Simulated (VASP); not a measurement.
# ZrO2: VASP by hand and through ASE, part 2 of 3

Do runs on ZrO2 driven from ASE scripts give what the hand-typed input gives? All runs use r2SCAN. Left out of this account: at least 1 further run (self-consistent run: it stopped with no message). The start is a cell from a database of measured crystal structures.

VASP 6.6.1; r2SCAN; plane waves and PAW (Zr_sv, O).

So far. Step 2 (Reference run): The pressure is 1.89 GPa and the largest force 0.042 eV/Å, so the cell is not at a minimum at these settings.

## 3. A single point (r2SCAN, through ASE)

The single point through ASE, with the structure read from an extended xyz file.

File run.py:

```python
import numpy as np
from ase.calculators.vasp import Vasp
from ase.io import read
from ase.dft.bandgap import bandgap

atoms = read('ZrO2.xyz')

calc = Vasp(
    xc='r2scan',
    pp='PBE',
    prec='Accurate',
    encut=520,
    ediff=1e-06,
    nelm=100,
    ismear=-1,
    sigma=0.05,
    lreal=False,
    algo='Normal',
    lasph=True,
    nbands=30,
    lorbit=11,
    lwave=False,
    lcharg=False,
    kpar=4,
    isif=2,
    pp_version='64',
    setups={'Zr': '_sv', 'O': ''},
    kpts=(7, 7, 5),
    gamma=True,
    txt='vasp.out',
)
atoms.calc = calc

print("energy (eV):", round(atoms.get_potential_energy(), 6))
print("Fermi level (eV):", round(calc.get_fermi_level(), 4))
print("forces (eV/A):")
print(np.round(atoms.get_forces(), 4))
print("stress (GPa, Voigt, tension positive):", np.round(atoms.get_stress() * 160.21766, 3))
gap, p1, p2 = bandgap(calc, direct=False)
print("gap on the mesh (eV):", round(gap, 4))
```

File ZrO2.xyz:

```xyz
6
Lattice="3.5961000000 0.0000000000 0.0000000000 0.0000000000 3.5961000000 0.0000000000 0.0000000000 0.0000000000 5.1770000000" Properties=species:S:1:pos:R:3 pbc="T T T"
Zr     0.0000000000      0.0000000000      0.0000000000
Zr     1.7980500000      1.7980500000      2.5885000000
O      0.0000000000      1.7980500000      1.0509310000
O      0.0000000000      1.7980500000      3.6394310000
O      1.7980500000      0.0000000000      1.5375690000
O      1.7980500000      0.0000000000      4.1260690000
```

PAW data sets: Zr_sv and O (PBE family, release 64).

Launch:

```bash
export ASE_VASP_COMMAND="mpirun -np 4 vasp_std"
python run.py
```

The log of the run:

```text
energy (eV): -91.874429
Fermi level (eV): 7.3159
forces (eV/A):
[[ 0.      0.      0.    ]
 [-0.     -0.      0.    ]
 [ 0.     -0.     -0.0416]
 [ 0.      0.     -0.0416]
 [-0.      0.      0.0416]
 [ 0.      0.      0.0416]]
stress (GPa, Voigt, tension positive): [-1.573 -1.573 -2.549 -0.     0.    -0.   ]
gap on the mesh (eV): 4.5471
```

It took 2.5 min on 4 MPI ranks of AMD EPYC 7R43, shared host; peak memory 0.67 GiB.

ASE turned this into the INCAR:

```
ENCUT = 520.000000
SIGMA = 0.050000
EDIFF = 1.00e-06
ALGO = Normal
METAGGA = R2SCAN
PREC = Accurate
ISIF = 2
ISMEAR = -1
KPAR = 4
LORBIT = 11
NBANDS = 30
NELM = 100
LASPH = .TRUE.
LCHARG = .FALSE.
LWAVE = .FALSE.
LREAL = .FALSE.
```

The KPOINTS that ASE wrote:

```
KPOINTS created by Atomic Simulation Environment
0
Gamma
7 7 5
0 0 0
```

VASP's own log, vasp.out:

```text
[banner, memory and clock lines left out]
running    4 mpi-ranks, on    1 nodes
 distrk:  each k-point on    1 cores,    4 groups
 distr:  one band on    1 cores,    1 groups

 POSCAR found type information on POSCAR ZrO
 POSCAR found :  2 types and       6 ions
 [... a notice as in an earlier step ...]

 LDA part: xc-table for (None), standard interpolation
 POSCAR, INCAR and KPOINTS ok, starting setup
 FFT: planning ... GRIDC
 FFT: planning ... GRID_SOFT
 FFT: planning ... GRID
 WAVECAR not read
 entering main loop
       N       E                     dE             d eps       ncg     rms          rms(c)
DAV:   1     0.405583015421E+03    0.40558E+03   -0.28280E+04  1800   0.169E+03
DAV:   2    -0.912583203449E+02   -0.49684E+03   -0.48131E+03  2380   0.449E+02
DAV:   3    -0.121425895483E+03   -0.30168E+02   -0.30025E+02  2644   0.104E+02
DAV:   4    -0.123510103785E+03   -0.20842E+01   -0.20805E+01  2862   0.210E+01
DAV:   5    -0.123548678806E+03   -0.38575E-01   -0.38572E-01  2318   0.252E+00    0.377E+01
DAV:   6    -0.913567213056E+02    0.32192E+02   -0.38156E+01  2192   0.467E+01    0.128E+01
DAV:   7    -0.918210565992E+02   -0.46434E+00   -0.40577E+00  2362   0.121E+01    0.566E+00
DAV:   8    -0.920412327711E+02   -0.22018E+00   -0.22031E+00  2016   0.874E+00    0.288E+00
DAV:   9    -0.918719269092E+02    0.16931E+00   -0.72442E-01  2552   0.484E+00    0.406E-01
DAV:  10    -0.918741870654E+02   -0.22602E-02   -0.47118E-02  2522   0.110E+00    0.281E-01
DAV:  11    -0.918749287603E+02   -0.74169E-03   -0.25119E-03  2348   0.418E-01    0.176E-01
DAV:  12    -0.918744365146E+02    0.49225E-03   -0.21645E-03  2120   0.240E-01    0.322E-02
DAV:  13    -0.918744280996E+02    0.84150E-05   -0.12828E-04  2472   0.638E-02    0.699E-03
DAV:  14    -0.918744292747E+02   -0.11751E-05   -0.41661E-06  2168   0.138E-02    0.699E-03
DAV:  15    -0.918744287952E+02    0.47951E-06   -0.30923E-06  1816   0.119E-02
   1 F= -.91874429E+02 E0= -.91874429E+02  d E =-.132693E-10
```

From OUTCAR (step 3):

```text
 Found     30 irreducible k-points:

   k-points           NKPTS =     30   k-points in BZ     NKDIM =     30   number of bands    NBANDS=     30

   NELECT =      48.0000    total number of electrons

 E-fermi :   7.3159

 k-point     1 :       0.0000    0.0000    0.0000
  band No.  band energies     occupation
    ...
     20       4.8477      2.00000
     21       5.6168      2.00000
     22       6.0125      2.00000
     23       6.0146      2.00000
     24       6.0146      2.00000
     25      10.6783      0.00000
     26      11.1741      0.00000
     27      11.7710      0.00000
     28      11.9378      0.00000
     29      13.3378      0.00000
    ...

 k-point     2 :       0.1429    0.0000    0.0000
  band No.  band energies     occupation
    ...
     20       4.7835      2.00000
     21       5.5157      2.00000
     22       5.6494      2.00000
     23       5.9630      2.00000
     24       6.0592      2.00000
     25      11.0057      0.00000
     26      11.2960      0.00000
     27      11.6721      0.00000
     28      11.9571      0.00000
     29      13.4446      0.00000
    ...

  Total        0.6571491      0.6571491      1.0650763      0.0000000      0.0000000     -0.0000000
  in kB       15.7265255     15.7265255     25.4888139      0.0000000      0.0000000     -0.0000000
  external PRESSURE =      18.9806216 kB  Pullay stress =       0.0000000 kB

 POSITION                                       TOTAL-FORCE (eV/Angst)
 -----------------------------------------------------------------------------------
      0.00000      0.00000      0.00000         0.000000      0.000000      0.000000
      1.79805      1.79805      2.58850        -0.000000     -0.000000      0.000000
      0.00000      1.79805      1.05093         0.000000     -0.000000     -0.041612
      0.00000      1.79805      3.63943         0.000000      0.000000     -0.041612
      1.79805      0.00000      1.53757        -0.000000      0.000000      0.041612
      1.79805      0.00000      4.12607         0.000000      0.000000      0.041612
 -----------------------------------------------------------------------------------
    total drift:                                0.000000      0.000000      0.000000

  FREE ENERGIE OF THE ION-ELECTRON SYSTEM (eV)
  ---------------------------------------------------
  free  energy   TOTEN  =       -91.8744287952 eV

  energy  without entropy=      -91.8744287952  energy(sigma->0) =      -91.87442880

[... 8 parts as in an earlier step ...]

[... 6 further parts left out ...]
```

Numbers from this step:

```
bands                          : 30
Fermi energy                   : 7.316 eV
pressure                       : 1.898 GPa
least direct gap on the k-mesh : 4.664 eV
```

The energy equals that of the run typed by hand within 0.01 meV an atom.

## 4. Self-consistent run (r2SCAN, through ASE)

The single point through ASE, with the structure read from a CIF with its space group.

run.py: that of step 3 with these lines changed.

```diff
@@ -5,3 +5,3 @@
 
-atoms = read('ZrO2.xyz')
+atoms = read('ZrO2.cif')
```

File ZrO2.cif:

```cif
data_ZrO2
_cell_length_a 3.59610000
_cell_length_b 3.59610000
_cell_length_c 5.17700000
_cell_angle_alpha 90.00000000
_cell_angle_beta 90.00000000
_cell_angle_gamma 90.00000000
_space_group_name_H-M_alt 'P4_2/nmc'
_space_group_name_Hall 'P 4n 2n -1n'
_space_group_IT_number 137
loop_
_space_group_symop_operation_xyz
'x,y,z'
'-y+1/2,x+1/2,z+1/2'
'-x,-y,z'
'y+1/2,-x+1/2,z+1/2'
'x+1/2,-y+1/2,-z+1/2'
'-y,-x,-z'
'-x+1/2,y+1/2,-z+1/2'
'y,x,-z'
'-x+1/2,-y+1/2,-z+1/2'
'y,-x,-z'
'x+1/2,y+1/2,-z+1/2'
'-y,x,-z'
'-x,y,z'
'y+1/2,x+1/2,z+1/2'
'x,-y,z'
'-y+1/2,-x+1/2,z+1/2'
loop_
_atom_site_label
_atom_site_type_symbol
_atom_site_symmetry_multiplicity
_atom_site_Wyckoff_symbol
_atom_site_fract_x
_atom_site_fract_y
_atom_site_fract_z
_atom_site_occupancy
Zr1 Zr 2 a 0.0000000000 0.0000000000 0.0000000000 1
O1 O 4 d 0.0000000000 0.5000000000 0.2030000000 1
```

The log of the run:

```text
energy (eV): -91.874429
Fermi level (eV): 7.3159
forces (eV/A):
[[ 0.      0.      0.    ]
 [-0.     -0.      0.    ]
 [ 0.     -0.     -0.0416]
 [ 0.      0.     -0.0416]
 [-0.      0.      0.0416]
 [ 0.      0.      0.0416]]
stress (GPa, Voigt, tension positive): [-1.573 -1.573 -2.549 -0.     0.    -0.   ]
gap on the mesh (eV): 4.5471
```

Run time: 2.4 min. Hardware: 4 MPI ranks; peak memory 0.67 GiB; 9.2 min of CPU time.

ASE turned this into the INCAR:

```
ENCUT = 520.000000
SIGMA = 0.050000
EDIFF = 1.00e-06
ALGO = Normal
METAGGA = R2SCAN
PREC = Accurate
ISIF = 2
ISMEAR = -1
KPAR = 4
LORBIT = 11
NBANDS = 30
NELM = 100
LASPH = .TRUE.
LCHARG = .FALSE.
LWAVE = .FALSE.
LREAL = .FALSE.
```

The KPOINTS that ASE wrote:

```
KPOINTS created by Atomic Simulation Environment
0
Gamma
7 7 5
0 0 0
```

VASP's own log, vasp.out:

```text
[... set-up lines as in an earlier step ...]
 entering main loop
       N       E                     dE             d eps       ncg     rms          rms(c)
[... 15 cycles as in an earlier step ...]
   1 F= -.91874429E+02 E0= -.91874429E+02  d E =-.132693E-10
```

OUTCAR, selected parts (step 4):

```text
 Found     30 irreducible k-points:

   NELECT =      48.0000    total number of electrons

 E-fermi :   7.3159

[... 21 parts as in an earlier step ...]
```

The energy equals that of the run typed by hand within 0.01 meV an atom.

## 5. Full relaxation (r2SCAN, through ASE)

Properties are meant for the cell that this level of theory prefers, so cell and atoms are relaxed first (ISIF = 3) until forces and stress are small; EDIFFG sets the threshold.

run.py: that of step 4 with these lines changed.

```diff
@@ -3,3 +3,2 @@
 from ase.io import read
-from ase.dft.bandgap import bandgap
 
@@ -24,3 +23,6 @@
     kpar=4,
-    isif=2,
+    ibrion=2,
+    nsw=60,
+    isif=3,
+    ediffg=-0.01,
     pp_version='64',
@@ -38,3 +40,5 @@
 print("stress (GPa, Voigt, tension positive):", np.round(atoms.get_stress() * 160.21766, 3))
-gap, p1, p2 = bandgap(calc, direct=False)
-print("gap on the mesh (eV):", round(gap, 4))
+print("cell (A, degrees):", np.round(atoms.cell.cellpar(), 4))
+print("volume (A^3):", round(atoms.get_volume(), 4))
+print("positions:")
+print(np.round(atoms.get_scaled_positions(), 5))
```

File ZrO2.cif:

```cif
data_ZrO2
_cell_length_a 3.59610000
_cell_length_b 3.59610000
_cell_length_c 5.17700000
_cell_angle_alpha 90.00000000
_cell_angle_beta 90.00000000
_cell_angle_gamma 90.00000000
_space_group_name_H-M_alt 'P1'
_space_group_name_Hall 'P 1'
_space_group_IT_number 1
loop_
_space_group_symop_operation_xyz
'x,y,z'
loop_
_atom_site_label
_atom_site_type_symbol
_atom_site_symmetry_multiplicity
_atom_site_Wyckoff_symbol
_atom_site_fract_x
_atom_site_fract_y
_atom_site_fract_z
_atom_site_occupancy
Zr1 Zr 1 a 0.0000000000 0.0000000000 0.0000000000 1
Zr2 Zr 1 a 0.5000000000 0.5000000000 0.5000000000 1
O1 O 1 a 0.0000000000 0.5000000000 0.2030000000 1
O2 O 1 a 0.0000000000 0.5000000000 0.7030000000 1
O3 O 1 a 0.5000000000 0.0000000000 0.2970000000 1
O4 O 1 a 0.5000000000 0.0000000000 0.7970000000 1
```

The log of the run:

```text
energy (eV): -91.88307
Fermi level (eV): 7.0947
forces (eV/A):
[[-0.      0.      0.    ]
 [-0.      0.      0.    ]
 [-0.      0.      0.0028]
 [-0.      0.      0.0028]
 [ 0.     -0.     -0.0028]
 [ 0.      0.     -0.0028]]
stress (GPa, Voigt, tension positive): [-0.045 -0.045  0.118 -0.    -0.    -0.   ]
cell (A, degrees): [ 3.603   3.603   5.2286 90.     90.     90.    ]
volume (A^3): 67.8743
positions:
[[0.      0.      0.     ]
 [0.5     0.5     0.5    ]
 [1.      0.5     0.19746]
 [1.      0.5     0.69746]
 [0.5     0.      0.30254]
 [0.5     0.      0.80254]]
```

Run time: 15 min. Hardware: 4 MPI ranks; peak memory 0.71 GiB; 58 min of CPU time.

The INCAR that ASE wrote:

```
ENCUT = 520.000000
SIGMA = 0.050000
EDIFF = 1.00e-06
EDIFFG = -1.00e-02
ALGO = Normal
METAGGA = R2SCAN
PREC = Accurate
IBRION = 2
ISIF = 3
ISMEAR = -1
KPAR = 4
LORBIT = 11
NBANDS = 30
NELM = 100
NSW = 60
LASPH = .TRUE.
LCHARG = .FALSE.
LWAVE = .FALSE.
LREAL = .FALSE.
```

The KPOINTS that ASE wrote:

```
KPOINTS created by Atomic Simulation Environment
0
Gamma
7 7 5
0 0 0
```

VASP's own log, vasp.out:

```text
[... set-up lines as in an earlier step ...]
 entering main loop
       N       E                     dE             d eps       ncg     rms          rms(c)
[... 15 cycles as in an earlier step ...]
   1 F= -.91874429E+02 E0= -.91874429E+02  d E =-.918744E+02
 curvature:   0.00 expect dE= 0.000E+00 dE for cont linesearch  0.000E+00
 trial: gam= 0.00000 g(F)=  0.334E-03 g(S)=  0.161E-01 ort = 0.000E+00 (trialstep = 0.100E+01)
 search vector abs. value=  0.164E-01
 bond charge predicted
       N       E                     dE             d eps       ncg     rms          rms(c)
DAV:   1    -0.919596988789E+02   -0.85270E-01   -0.35947E+00  1908   0.157E+01    0.338E+00
DAV:   2    -0.918918438063E+02    0.67855E-01   -0.32608E-01  2304   0.369E+00    0.138E+00
DAV:   3    -0.918717936246E+02    0.20050E-01   -0.44188E-02  2546   0.163E+00    0.280E-01
DAV:   4    -0.918714360372E+02    0.35759E-03   -0.10334E-02  2806   0.539E-01    0.241E-01
DAV:   5    -0.918719357334E+02   -0.49970E-03   -0.66788E-04  2470   0.124E-01    0.105E-01
DAV:   6    -0.918721970582E+02   -0.26132E-03   -0.98149E-04  3024   0.138E-01    0.189E-02
DAV:   7    -0.918721924074E+02    0.46508E-05   -0.28382E-05  2202   0.327E-02    0.984E-03
DAV:   8    -0.918721916856E+02    0.72179E-06   -0.74979E-06  2406   0.171E-02
   2 F= -.91872192E+02 E0= -.91872192E+02  d E =0.223711E-02
[... from here on, the cycles between the ionic steps are left out ...]
   3 F= -.91877993E+02 E0= -.91877993E+02  d E =-.356432E-02
   4 F= -.91879414E+02 E0= -.91879414E+02  d E =-.142107E-02
   5 F= -.91880444E+02 E0= -.91880444E+02  d E =-.245063E-02
   6 F= -.91880641E+02 E0= -.91880641E+02  d E =-.264830E-02
   7 F= -.91881528E+02 E0= -.91881528E+02  d E =-.886652E-03
   8 F= -.91882681E+02 E0= -.91882681E+02  d E =-.203925E-02
   9 F= -.91882665E+02 E0= -.91882665E+02  d E =-.202331E-02
  10 F= -.91883070E+02 E0= -.91883070E+02  d E =-.242862E-02
 curvature:  -1.96 expect dE=-0.748E-04 dE for cont linesearch -0.448E-07
 ZBRENT: interpolating
 opt :   1.6703  next Energy=   -91.883070 (dE=-0.243E-02)
 bond charge predicted
       N       E                     dE             d eps       ncg     rms          rms(c)
DAV:   1    -0.918830710573E+02   -0.12518E-05   -0.23779E-03  1812   0.301E-01    0.108E-02
DAV:   2    -0.918830708068E+02    0.25057E-06   -0.42053E-05  2242   0.396E-02    0.504E-03
DAV:   3    -0.918830703721E+02    0.43463E-06   -0.13198E-06  1330   0.881E-03
  11 F= -.91883070E+02 E0= -.91883070E+02  d E =-.242896E-02
 curvature:  -2.21 expect dE=-0.610E-04 dE for cont linesearch -0.204E-05
 trial: gam=-0.05518 g(F)=  0.153E-05 g(S)=  0.261E-04 ort =-0.857E-04 (trialstep = 0.607E+00)
 search vector abs. value=  0.613E-04
 reached required accuracy - stopping structural energy minimisation
```

Parts of OUTCAR (step 5):

```text
   NELECT =      48.0000    total number of electrons

 E-fermi :   7.0947

 k-point     1 :       0.0000    0.0000    0.0000
  band No.  band energies     occupation
    ...
     20       4.6287      2.00000
     21       5.2457      2.00000
     22       5.7929      2.00000
     23       5.8423      2.00000
     24       5.8423      2.00000
     25      10.5246      0.00000
     26      11.0208      0.00000
     27      11.7164      0.00000
     28      11.7755      0.00000
     29      13.1265      0.00000
    ...

  Total        0.0191548      0.0191548     -0.0501124      0.0000000      0.0000000      0.0000000
  in kB        0.4521497      0.4521497     -1.1829060      0.0000000      0.0000000      0.0000000
  external PRESSURE =      -0.0928688 kB  Pullay stress =       0.0000000 kB

 POSITION                                       TOTAL-FORCE (eV/Angst)
 -----------------------------------------------------------------------------------
      0.00000      0.00000      0.00000        -0.000000      0.000000      0.000000
      1.80148      1.80148      2.61430        -0.000000      0.000000      0.000000
      3.60296      1.80148      1.03245        -0.000000      0.000000      0.002819
      3.60296      1.80148      3.64675        -0.000000      0.000000      0.002819
      1.80148      0.00000      1.58185         0.000000     -0.000000     -0.002819
      1.80148      0.00000      4.19615         0.000000      0.000000     -0.002819
 -----------------------------------------------------------------------------------
    total drift:                                0.000000      0.000000      0.000000

  FREE ENERGIE OF THE ION-ELECTRON SYSTEM (eV)
  ---------------------------------------------------
  free  energy   TOTEN  =       -91.8830703721 eV

  energy  without entropy=      -91.8830703721  energy(sigma->0) =      -91.88307037

 reached required accuracy - stopping structural energy minimisation

[... 8 parts as in an earlier step ...]

[... 9 further parts left out ...]
```

CONTCAR:

```
Zr O
   1.00000000000000
     3.6029637952283893    0.0000000000000000   -0.0000000000000000
     0.0000000000000000    3.6029637952283893    0.0000000000000000
    -0.0000000000000000    0.0000000000000000    5.2286015151529588
  Zr              O
     2     4
Direct
     0.0000000000000000    0.0000000000000000    0.0000000000000000
     0.5000000000000000    0.5000000000000000    0.5000000000000000
     1.0000000000000000    0.5000000000000000    0.1974619644912064
     1.0000000000000000    0.5000000000000000    0.6974619644912065
     0.5000000000000000    0.0000000000000000    0.3025380355087937
     0.5000000000000000    0.0000000000000000    0.8025380355087935
```

The run keeps the 16 symmetry operations of its start, so it cannot find a distortion of lower symmetry.

Step by step:

```tsv
step	energy less that of the first step (eV)	largest force (eV/Å)	pressure (GPa)	volume (Å³)
1	0.0000	0.0416	1.90	66.95
2	0.0022	0.1349	-2.72	68.24
3	-0.0036	0.0828	-0.17	67.51
4	-0.0050	0.0786	-0.09	67.55
5	-0.0060	0.0593	0.22	67.65
6	-0.0062	0.0644	0.13	67.62
7	-0.0071	0.0496	0.12	67.67
8	-0.0083	0.0258	0.04	67.77
9	-0.0082	0.0282	-0.08	67.97
10	-0.0086	0.0001	-0.03	67.87
11	-0.0086	0.0028	-0.01	67.87
```

```tsv
conventional cell, symmetrised	before	after	change
a (Å)	3.596	3.603	+0.2 %
b (Å)	3.596	3.603	+0.2 %
c (Å)	5.177	5.229	+1.0 %
volume (Å³/atom)	11.16	11.31	+1.4 %
```

The atoms that moved most (Å, as changes of fractional coordinates times the final cell):

```tsv
atom	dx	dy	dz	length
O3	0.000	0.000	-0.029	0.029
O5	0.000	0.000	0.029	0.029
O4	0.000	0.000	-0.029	0.029
O6	0.000	0.000	0.029	0.029
```

The relaxed structure:

```xyz
6
Lattice="3.6030 0.0000 0.0000 0.0000 3.6030 0.0000 0.0000 0.0000 5.2286" Properties=species:S:1:pos:R:3 pbc="T T T"
Zr    0.0000    0.0000    0.0000
Zr    1.8015    1.8015    2.6143
O     0.0000    1.8015    1.0324
O     0.0000    1.8015    3.6468
O     1.8015    0.0000    1.5819
O     1.8015    0.0000    4.1962
```

Numbers from this step:

* free energy (TOTEN): -91.8831 eV
* Fermi energy: 7.095 eV
* pressure: -0.009287 GPa
* SCF cycles over all ionic steps: 76
* gap on the k-mesh: 4.588 eV
* least direct gap on the k-mesh: 4.682 eV

It ends with a largest force of 0.003 eV/Å and a pressure of -0.01 GPa.

(Part 2 of 3 ends here.)

[Lines on the potential files, build, host, timing and source positions are cut from VASP's logs without a mark.]

[Logs are printed without paths, hosts, clocks, repeated set-up lines and the standing remarks that a program may print on its own settings, such as how far it seeks lower states.]

[Hosts, paths, dates, database ids (printed as entryN), source tags and the programs' standing remarks are cut or masked in the printed files.]

[A measured line is paired with the nearest computed mode of its activity, which favours agreement.]

[In band tables of VASP the shares of atoms and orbitals are scaled to a sum of 1 inside the atoms' spheres.]
